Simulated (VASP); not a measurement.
# ZnBr2: band edges, masses and strain, part 7 of 11

Wanted: where the band edges of ZnBr2 lie, how heavy the carriers are and how strain moves the gap. The start is a computed cell from the Materials Project.

VASP 6.6.1, plane waves and PAW; the level of theory is named at each step.

So far, least gap on mesh and path (eV): step 3 (bands on a dense mesh, PBEsol) 3.08; step 5 (bands with spin-orbit coupling, PBEsol, spin-orbit coupling) 3.03; step 8 (bands on the mesh of the strain series, PBEsol) 3.08; step 10 (bands of the strained cell, strain hydrostatic -0.5 %, PBEsol) 3.09.

### 12. Bands of the strained cell, strain hydrostatic 0.5 %

Level of this step: PBEsol; plane waves and PAW (Zn, Br) (VASP).

INCAR reads:

```
SYSTEM = ZnBr2
PREC = Accurate
ENCUT = 400
EDIFF = 1E-06
NELM = 100
ISMEAR = 0
SIGMA = 0.02
LREAL = .FALSE.
ALGO = Normal
GGA = PS
NBANDS = 26
LORBIT = 11
LWAVE = .FALSE.
LCHARG = .FALSE.
KPAR = 4
ISIF = 2
```

POSCAR reads:

```
ZnBr2
1.0
    3.1762723500     -2.1512346600      0.0000000000
    3.1762723500      2.1512346600      0.0000000000
   -1.2468733500      0.0000000000      6.9906222150
Zn Br
1 2
Direct
    0.0000000000      0.0000000000      0.0000000000
    0.2688136903      0.2688136903      0.7986031722
    0.7311863097      0.7311863097      0.2013968278
```

KPOINTS reads:

```
Automatic mesh
0
Gamma
8 8 4
0 0 0
```

KPOINTS_OPT reads:

```
Line mode
16
Line-mode
Reciprocal
  0.00000000   0.00000000   0.00000000 GAMMA
 -0.50000000  -0.50000000   0.00000000 Y

 -0.50000000  -0.50000000   0.00000000 Y
 -0.52461403  -0.52461403   0.31338310 F

 -0.52461403  -0.52461403   0.31338310 F
 -0.50000000  -0.50000000   0.50000000 L

 -0.50000000  -0.50000000   0.50000000 L
 -0.65026107  -0.34973893   0.50000000 I

 -0.34973893   0.34973893   0.50000000 I1
  0.00000000   0.00000000   0.50000000 Z

  0.00000000   0.00000000   0.50000000 Z
 -0.47538597  -0.47538597   0.68661690 F1

 -0.50000000  -0.50000000   0.00000000 Y
 -0.63167368  -0.36832632   0.00000000 X1

 -0.36832632   0.36832632   0.00000000 X
  0.00000000   0.00000000   0.00000000 GAMMA

  0.00000000   0.00000000   0.00000000 GAMMA
 -0.50000000   0.00000000   0.00000000 N

 -0.50000000   0.00000000   0.50000000 M
  0.00000000   0.00000000   0.00000000 GAMMA
```

PAW data sets: Zn and Br (PBE family, release 64).

Launch:

```bash
> mpirun -np 4 vasp_std
```

The program printed:

```text
[... set-up lines as in an earlier step ...]
 entering main loop
       N       E                     dE             d eps       ncg     rms          rms(c)
DAV:   1     0.161756835146E+03    0.16176E+03   -0.97208E+03  4064   0.803E+02
DAV:   2     0.101716545705E+02   -0.15159E+03   -0.14078E+03  4394   0.209E+02
DAV:   3    -0.765684988029E+01   -0.17829E+02   -0.17648E+02  5052   0.749E+01
DAV:   4    -0.796583514402E+01   -0.30899E+00   -0.30871E+00  4578   0.108E+01
[...]
DAV:  11    -0.753428615718E+01   -0.28393E-04   -0.26265E-05  4404   0.414E-02    0.731E-03
DAV:  12    -0.753428824264E+01   -0.20855E-05   -0.63293E-06  4912   0.309E-02    0.295E-03
DAV:  13    -0.753428907650E+01   -0.83386E-06   -0.11186E-06  3968   0.622E-03
   1 F= -.75342891E+01 E0= -.75342891E+01  d E =-.450712E-30
 Start KPOINTS_OPT (optional k-point list driver)
k-point batch [1-78\160]
       N       E                     dE             ncg
DAV:   1     0.480583754515E+03   -0.51050E+05     4056
DAV:   2    -0.112830220807E+05   -0.11764E+05     4466
DAV:   3    -0.126592581404E+05   -0.13762E+04     5156
DAV:   4    -0.126823396436E+05   -0.23082E+02     4678
DAV:   5    -0.126824934834E+05   -0.15384E+00     5180
DAV:   6    -0.126824955211E+05   -0.20377E-02     4892
DAV:   7    -0.126824955587E+05   -0.37571E-04     5068
DAV:   8    -0.126824955594E+05   -0.71607E-06     3620
[...]
k-point batch [157-160\160]
       N       E                     dE             ncg
DAV:   1     0.366467606468E+05   -0.10529E+03      208
DAV:   2     0.360134095740E+05   -0.63335E+03      232
DAV:   3     0.359403639902E+05   -0.73046E+02      268
DAV:   4     0.359391747790E+05   -0.11892E+01      248
DAV:   5     0.359391665403E+05   -0.82387E-02      244
DAV:   6     0.359391664198E+05   -0.12052E-03      246
DAV:   7     0.359391664172E+05   -0.25726E-05      260
DAV:   8     0.359391664171E+05   -0.57546E-07      182
```

It took 25 s on 4 MPI ranks of Intel Xeon 6975P-C (Granite Rapids), shared host; peak memory 1.3 GiB; 98 s of CPU time.

From OUTCAR (step 12):

```text
  Total       -1.1403778     -1.8317487     -0.1672352      0.0000000      0.0000000     -0.0022515
  in kB      -19.1252886    -30.7202773     -2.8047041      0.0000000      0.0000000     -0.0377606
  external PRESSURE =     -17.5500900 kB  Pullay stress =       0.0000000 kB

 POSITION                                       TOTAL-FORCE (eV/Angst)
 -----------------------------------------------------------------------------------
      0.00000      0.00000      0.00000        -0.000000      0.000000      0.000000
      0.71189      0.00000      5.58273        -0.000200      0.000000      0.000283
      4.39378      0.00000      1.40789         0.000200      0.000000     -0.000283
 -----------------------------------------------------------------------------------
    total drift:                               -0.000000      0.000000     -0.000000

  FREE ENERGIE OF THE ION-ELECTRON SYSTEM (eV)
  ---------------------------------------------------
  free  energy   TOTEN  =        -7.5342890765 eV

  energy  without entropy=       -7.5342890765  energy(sigma->0) =       -7.53428908

[... 2 parts as in an earlier step ...]

[... 1 further part left out ...]
[key lines of the parts left out:]
E-fermi :  -1.1923
```

Electronic bands along the path, in eV, zero at the valence-band top; v1 is the highest filled band, c1 the lowest empty one:

```tsv
point	v4	v3	v2	v1	c1	c2	c3	c4
Γ	-0.51	-0.30	-0.17	-0.09	3.08	4.97	6.37	8.18
0.47 of the way	-1.38	-1.07	-0.36	-0.28	4.17	5.57	7.47	7.69
Y	-2.14	-1.38	-0.57	-0.25	3.34	5.58	7.43	7.68
0.47 of the way	-2.14	-1.38	-0.58	-0.29	3.38	5.66	7.51	7.73
F	-2.12	-1.37	-0.60	-0.39	3.47	5.84	7.78	7.87
0.47 of the way	-2.11	-1.39	-0.62	-0.42	3.50	5.91	7.94	7.98
L	-2.11	-1.39	-0.62	-0.44	3.51	5.94	7.98	8.11
0.53 of the way	-2.31	-1.61	-0.58	-0.33	3.84	6.52	7.59	8.44
I	-2.42	-1.89	-0.45	-0.31	4.29	7.38	7.50	8.50
jump to I1	-2.42	-1.89	-0.45	-0.31	4.29	7.38	7.50	8.50
0.47 of the way	-1.57	-1.24	-0.48	-0.25	4.50	7.07	7.30	7.56
Z	-0.48	-0.34	-0.33	-0.15	3.66	4.99	6.40	7.60
0.47 of the way	-1.31	-1.06	-0.49	-0.38	4.27	6.00	7.43	7.79
F1	-2.12	-1.37	-0.60	-0.39	3.47	5.84	7.78	7.87
jump to Y	-2.14	-1.38	-0.57	-0.25	3.34	5.58	7.43	7.68
0.47 of the way	-2.26	-1.47	-0.61	-0.24	3.56	5.96	7.51	7.65
X1	-2.41	-1.74	-0.57	-0.33	4.09	7.02	7.54	8.08
jump to X	-2.41	-1.74	-0.57	-0.33	4.09	7.02	7.54	8.08
0.53 of the way	-1.60	-1.19	-0.62	-0.11	4.48	6.58	7.27	8.92
Γ	-0.51	-0.30	-0.17	-0.09	3.08	4.97	6.37	8.18
0.53 of the way	-1.56	-0.87	-0.23	-0.08	4.11	5.94	7.06	8.58
N	-1.86	-0.85	-0.51	-0.06	3.85	6.34	8.27	8.63
jump to M	-1.84	-0.76	-0.33	0.00	3.62	5.99	7.86	8.02
0.47 of the way	-1.56	-0.79	-0.20	-0.07	4.15	5.73	6.95	8.71
Γ	-0.51	-0.30	-0.17	-0.09	3.08	4.97	6.37	8.18
```

Of the projections kept (Zn, Br), the largest for each band there; the rest of the weight can lie on other orbitals:

```tsv
point	v4	v3	v2	v1	c1	c2	c3	c4
Γ	Br 0.89	Br 0.98	Br 0.85	Br 1.00	Zn 0.51	Zn 0.64	Zn 0.71	Br 0.62
Y	Br 0.90	Br 0.93	Br 0.91	Br 0.87	Zn 0.58	Zn 0.50	Br 0.71	Zn 0.52
F	Br 0.90	Br 0.93	Br 0.91	Br 0.87	Zn 0.57	Zn 0.50	Br 0.72	Zn 0.51
L	Br 0.90	Br 0.93	Br 0.91	Br 0.87	Zn 0.57	Zn 0.51	Zn 0.51	Br 0.72
I	Br 0.82	Br 0.89	Br 0.94	Br 0.89	Zn 0.52	Br 0.52	Zn 0.51	Br 0.63
I1	Br 0.82	Br 0.89	Br 0.94	Br 0.89	Zn 0.52	Br 0.52	Zn 0.51	Br 0.63
```

The value for the least gap on mesh and path stays at 3.08 eV, as in step 8 (changed since: strain hydrostatic 0.5 %).

### 13. Strained cell, atoms relaxed, strain along x -0.5 %

Edit INCAR of step 12 so:

```diff
@@ -10,3 +10,3 @@
 GGA = PS
-NBANDS = 26
+NBANDS = 19
 LORBIT = 11
@@ -15,2 +15,5 @@
 KPAR = 4
+IBRION = 2
+NSW = 30
 ISIF = 2
+EDIFFG = -0.003
```

POSCAR reads:

```
ZnBr2
1.0
    3.1446676500     -2.1405320000      0.0000000000
    3.1446676500      2.1405320000      0.0000000000
   -1.2344666500      0.0000000000      6.9558430000
Zn Br
1 2
Direct
    0.0000000000      0.0000000000      0.0000000000
    0.2703384834      0.2703384834      0.7969717345
    0.7296615166      0.7296615166      0.2030282655
```

KPOINTS is that of step 12.

Launch:

```bash
> mpirun -np 4 vasp_std
```

The program printed:

```text
[... set-up lines as in an earlier step ...]
 entering main loop
       N       E                     dE             d eps       ncg     rms          rms(c)
DAV:   1     0.162416863227E+03    0.16242E+03   -0.10392E+04  2964   0.111E+03
DAV:   2     0.790701041167E+01   -0.15451E+03   -0.14874E+03  3480   0.253E+02
DAV:   3    -0.770029381100E+01   -0.15607E+02   -0.15535E+02  3384   0.860E+01
DAV:   4    -0.797368488607E+01   -0.27339E+00   -0.27321E+00  3590   0.124E+01
[...]
DAV:  11    -0.755193094320E+01   -0.31766E-04   -0.11547E-04  3236   0.125E-01    0.173E-02
DAV:  12    -0.755193342724E+01   -0.24840E-05   -0.33527E-05  3595   0.983E-02    0.804E-03
DAV:  13    -0.755193326489E+01    0.16235E-06   -0.48887E-06  3596   0.520E-02
   1 F= -.75519333E+01 E0= -.75519333E+01  d E =-.755193E+01
[...]
N       E                     dE             d eps       ncg     rms          rms(c)
DAV:   1    -0.755199990783E+01   -0.66481E-04   -0.73109E-03  3033   0.403E-01    0.452E-02
DAV:   2    -0.755202920711E+01   -0.29299E-04   -0.31928E-04  3396   0.105E-01    0.135E-02
DAV:   3    -0.755202820878E+01    0.99833E-06   -0.24533E-06  3688   0.138E-02
   2 F= -.75520282E+01 E0= -.75520282E+01  d E =-.949439E-04
 trial-energy change:   -0.000095  1 .order   -0.000094   -0.000114   -0.000075
 step:   2.8943(harm=  2.8943)  dis= 0.00426  next Energy=    -7.552098 (dE=-0.165E-03)
[...]
N       E                     dE             d eps       ncg     rms          rms(c)
DAV:   1    -0.755199968096E+01    0.29526E-04   -0.25959E-02  2997   0.759E-01    0.851E-02
DAV:   2    -0.755210223484E+01   -0.10255E-03   -0.11115E-03  3399   0.197E-01    0.273E-02
DAV:   3    -0.755209906605E+01    0.31688E-05   -0.88671E-06  3712   0.282E-02    0.192E-02
DAV:   4    -0.755209743784E+01    0.16282E-05   -0.59125E-06  3318   0.176E-02    0.642E-03
DAV:   5    -0.755209734068E+01    0.97160E-07   -0.86412E-07  1758   0.830E-03
   3 F= -.75520973E+01 E0= -.75520973E+01  d E =-.164076E-03
[...]
reached required accuracy - stopping structural energy minimisation
```

It took 16 s on 4 MPI ranks; peak memory 0.98 GiB.

OUTCAR, selected parts (step 13):

```text
  Total       -0.8117195     -1.7776161     -0.1721049      0.0000000      0.0000000     -0.0075537
  in kB      -13.8880201    -30.4139145     -2.9446079      0.0000000      0.0000000     -0.1292390
  external PRESSURE =     -15.7488475 kB  Pullay stress =       0.0000000 kB

 POSITION                                       TOTAL-FORCE (eV/Angst)
 -----------------------------------------------------------------------------------
      0.00000      0.00000      0.00000        -0.000000      0.000000      0.000000
      0.71864      0.00000      5.53935         0.001991      0.000000      0.000852
      4.33623      0.00000      1.41649        -0.001991      0.000000     -0.000852
 -----------------------------------------------------------------------------------
    total drift:                                0.000000      0.000000     -0.000000

  FREE ENERGIE OF THE ION-ELECTRON SYSTEM (eV)
  ---------------------------------------------------
  free  energy   TOTEN  =        -7.5520973407 eV

  energy  without entropy=       -7.5520973407  energy(sigma->0) =       -7.55209734

[... 2 parts as in an earlier step ...]

[... 2 further parts left out ...]
[key lines of the parts left out:]
E-fermi :  -1.0945
```

Hardly anything moved in the relaxation; the energy changed by under 0.2 meV an atom.

### 14. Bands of the strained cell, strain along x -0.5 %

Edit INCAR of step 13 so:

```diff
@@ -10,3 +10,3 @@
 GGA = PS
-NBANDS = 19
+NBANDS = 26
 LORBIT = 11
@@ -15,5 +15,2 @@
 KPAR = 4
-IBRION = 2
-NSW = 30
 ISIF = 2
-EDIFFG = -0.003
```

POSCAR reads:

```
ZnBr2
1.0
    3.1446676500     -2.1405320000      0.0000000000
    3.1446676500      2.1405320000      0.0000000000
   -1.2344666500      0.0000000000      6.9558430000
Zn Br
1 2
Direct
    0.0000000000      0.0000000000      0.0000000000
    0.2705716629      0.2705716629      0.7963596163
    0.7294283371      0.7294283371      0.2036403837
```

KPOINTS is that of step 13.

KPOINTS_OPT reads:

```
Line mode
16
Line-mode
Reciprocal
  0.00000000   0.00000000   0.00000000 GAMMA
 -0.50000000  -0.50000000   0.00000000 Y

 -0.50000000  -0.50000000   0.00000000 Y
 -0.52436851  -0.52436851   0.31328672 F

 -0.52436851  -0.52436851   0.31328672 F
 -0.50000000  -0.50000000   0.50000000 L

 -0.50000000  -0.50000000   0.50000000 L
 -0.64910563  -0.35089437   0.50000000 I

 -0.35089437   0.35089437   0.50000000 I1
  0.00000000   0.00000000   0.50000000 Z

  0.00000000   0.00000000   0.50000000 Z
 -0.47563149  -0.47563149   0.68671328 F1

 -0.50000000  -0.50000000   0.00000000 Y
 -0.63051824  -0.36948176   0.00000000 X1

 -0.36948176   0.36948176   0.00000000 X
  0.00000000   0.00000000   0.00000000 GAMMA

  0.00000000   0.00000000   0.00000000 GAMMA
 -0.50000000   0.00000000   0.00000000 N

 -0.50000000   0.00000000   0.50000000 M
  0.00000000   0.00000000   0.00000000 GAMMA
```

Launch:

```bash
> mpirun -np 4 vasp_std
```

The program printed:

```text
[... set-up lines as in an earlier step ...]
 entering main loop
       N       E                     dE             d eps       ncg     rms          rms(c)
DAV:   1     0.162387693039E+03    0.16239E+03   -0.97596E+03  4056   0.812E+02
DAV:   2     0.101340477470E+02   -0.15225E+03   -0.14137E+03  4494   0.210E+02
DAV:   3    -0.767747337156E+01   -0.17812E+02   -0.17634E+02  5008   0.748E+01
DAV:   4    -0.797508342038E+01   -0.29761E+00   -0.29739E+00  4690   0.106E+01
[...]
DAV:  11    -0.755209447817E+01   -0.25077E-04   -0.23553E-05  4440   0.401E-02    0.785E-03
DAV:  12    -0.755209637745E+01   -0.18993E-05   -0.63290E-06  4904   0.310E-02    0.295E-03
DAV:  13    -0.755209702513E+01   -0.64768E-06   -0.98161E-07  3948   0.593E-03
   1 F= -.75520970E+01 E0= -.75520970E+01  d E =-.121414E-35
 Start KPOINTS_OPT (optional k-point list driver)
k-point batch [1-78\160]
       N       E                     dE             ncg
DAV:   1     0.731774638424E+03   -0.50986E+05     4056
DAV:   2    -0.110654319119E+05   -0.11797E+05     4514
DAV:   3    -0.124374267160E+05   -0.13720E+04     5086
DAV:   4    -0.124597861642E+05   -0.22359E+02     4604
DAV:   5    -0.124599328656E+05   -0.14670E+00     5262
DAV:   6    -0.124599347584E+05   -0.18928E-02     4808
DAV:   7    -0.124599347920E+05   -0.33604E-04     5162
DAV:   8    -0.124599347926E+05   -0.61505E-06     3510
[...]
k-point batch [157-160\160]
       N       E                     dE             ncg
DAV:   1     0.368512833501E+05   -0.90362E+02      208
DAV:   2     0.362170012154E+05   -0.63428E+03      208
DAV:   3     0.361392030642E+05   -0.77798E+02      258
DAV:   4     0.361377482136E+05   -0.14549E+01      232
DAV:   5     0.361377384398E+05   -0.97739E-02      270
DAV:   6     0.361377383045E+05   -0.13529E-03      238
DAV:   7     0.361377383017E+05   -0.27808E-05      270
DAV:   8     0.361377383016E+05   -0.59437E-07      172
```

Wall time 26 s (4 MPI ranks); peak memory 1.2 GiB.

OUTCAR, selected parts (step 14):

```text
  Total       -0.8059608     -1.7724790     -0.1698721      0.0000000      0.0000000     -0.0078844
  in kB      -13.7894908    -30.3260215     -2.9064074      0.0000000      0.0000000     -0.1348971
  external PRESSURE =     -15.6739732 kB  Pullay stress =       0.0000000 kB

 POSITION                                       TOTAL-FORCE (eV/Angst)
 -----------------------------------------------------------------------------------
      0.00000      0.00000      0.00000         0.000000      0.000000      0.000000
      0.71864      0.00000      5.53935         0.001974      0.000000      0.000655
      4.33623      0.00000      1.41649        -0.001974      0.000000     -0.000655
 -----------------------------------------------------------------------------------
    total drift:                               -0.000000     -0.000000      0.000000

  FREE ENERGIE OF THE ION-ELECTRON SYSTEM (eV)
  ---------------------------------------------------
  free  energy   TOTEN  =        -7.5520970251 eV

  energy  without entropy=       -7.5520970251  energy(sigma->0) =       -7.55209703

[... 2 parts as in an earlier step ...]

[... 1 further part left out ...]
[key lines of the parts left out:]
E-fermi :  -1.0335
```

Electronic bands along the path, in eV, zero at the valence-band top; v1 is the highest filled band, c1 the lowest empty one:

```tsv
point	v4	v3	v2	v1	c1	c2	c3	c4
Γ	-0.51	-0.33	-0.16	-0.10	3.10	4.96	6.41	8.25
0.47 of the way	-1.41	-1.11	-0.40	-0.31	4.18	5.56	7.49	7.73
Y	-2.20	-1.42	-0.62	-0.28	3.27	5.52	7.39	7.61
0.47 of the way	-2.19	-1.41	-0.63	-0.32	3.31	5.59	7.47	7.67
F	-2.17	-1.40	-0.65	-0.42	3.41	5.78	7.74	7.82
0.47 of the way	-2.17	-1.41	-0.67	-0.46	3.44	5.85	7.90	7.96
L	-2.16	-1.42	-0.67	-0.48	3.45	5.88	7.93	8.10
0.47 of the way	-2.33	-1.60	-0.64	-0.39	3.72	6.34	7.60	8.37
I	-2.47	-1.95	-0.49	-0.35	4.27	7.32	7.46	8.46
jump to I1	-2.47	-1.95	-0.49	-0.35	4.27	7.32	7.46	8.46
0.47 of the way	-1.62	-1.28	-0.52	-0.29	4.54	7.03	7.37	7.64
Z	-0.48	-0.36	-0.34	-0.13	3.72	4.99	6.44	7.63
0.47 of the way	-1.34	-1.10	-0.54	-0.41	4.28	6.01	7.46	7.80
F1	-2.17	-1.40	-0.65	-0.42	3.41	5.78	7.74	7.82
jump to Y	-2.20	-1.42	-0.62	-0.28	3.27	5.52	7.39	7.61
0.47 of the way	-2.31	-1.50	-0.66	-0.27	3.49	5.90	7.45	7.61
X1	-2.47	-1.79	-0.61	-0.38	4.05	6.96	7.51	8.05
jump to X	-2.47	-1.79	-0.61	-0.38	4.05	6.96	7.51	8.05
0.47 of the way	-1.81	-1.39	-0.74	-0.18	4.63	6.87	7.72	8.94
Γ	-0.51	-0.33	-0.16	-0.10	3.10	4.96	6.41	8.25
0.47 of the way	-1.44	-0.85	-0.25	-0.07	4.11	5.89	6.81	8.58
N	-1.89	-0.90	-0.55	-0.05	3.87	6.40	8.23	8.56
jump to M	-1.86	-0.81	-0.35	0.00	3.61	6.02	7.83	7.96
0.53 of the way	-1.44	-0.79	-0.23	-0.07	4.18	5.72	6.73	8.56
Γ	-0.51	-0.33	-0.16	-0.10	3.10	4.96	6.41	8.25
```

Of the projections kept (Zn, Br), the largest for each band there; the rest of the weight can lie on other orbitals:

```tsv
point	v4	v3	v2	v1	c1	c2	c3	c4
Γ	Br 0.89	Br 0.98	Br 0.85	Br 1.00	Zn 0.51	Zn 0.63	Zn 0.71	Br 0.62
Y	Br 0.90	Br 0.93	Br 0.90	Br 0.87	Zn 0.59	Zn 0.50	Br 0.71	Zn 0.52
F	Br 0.90	Br 0.93	Br 0.90	Br 0.87	Zn 0.58	Zn 0.50	Br 0.71	Zn 0.51
L	Br 0.90	Br 0.93	Br 0.90	Br 0.87	Zn 0.58	Zn 0.51	Zn 0.51	Br 0.72
I	Br 0.82	Br 0.89	Br 0.94	Br 0.89	Zn 0.52	Br 0.53	Zn 0.51	Br 0.62
I1	Br 0.82	Br 0.89	Br 0.94	Br 0.89	Zn 0.52	Br 0.53	Zn 0.51	Br 0.62
```

For the least gap on mesh and path, step 8 gave 3.08 eV; this run, with strain along x -0.5 %, gives 3.10 eV.

[end of part 7 of 11]

[Lines on the potential files, build, host, timing and source positions are cut from VASP's logs without a mark.]

[Logs are printed without paths, hosts, clocks, repeated set-up lines and the standing remarks that a program may print on its own settings, such as how far it seeks lower states.]

[Hosts, paths, dates, database ids (printed as entryN), source tags and the programs' standing remarks are cut or masked in the printed files.]

[In band tables of VASP the shares of atoms and orbitals are scaled to a sum of 1 inside the atoms' spheres.]
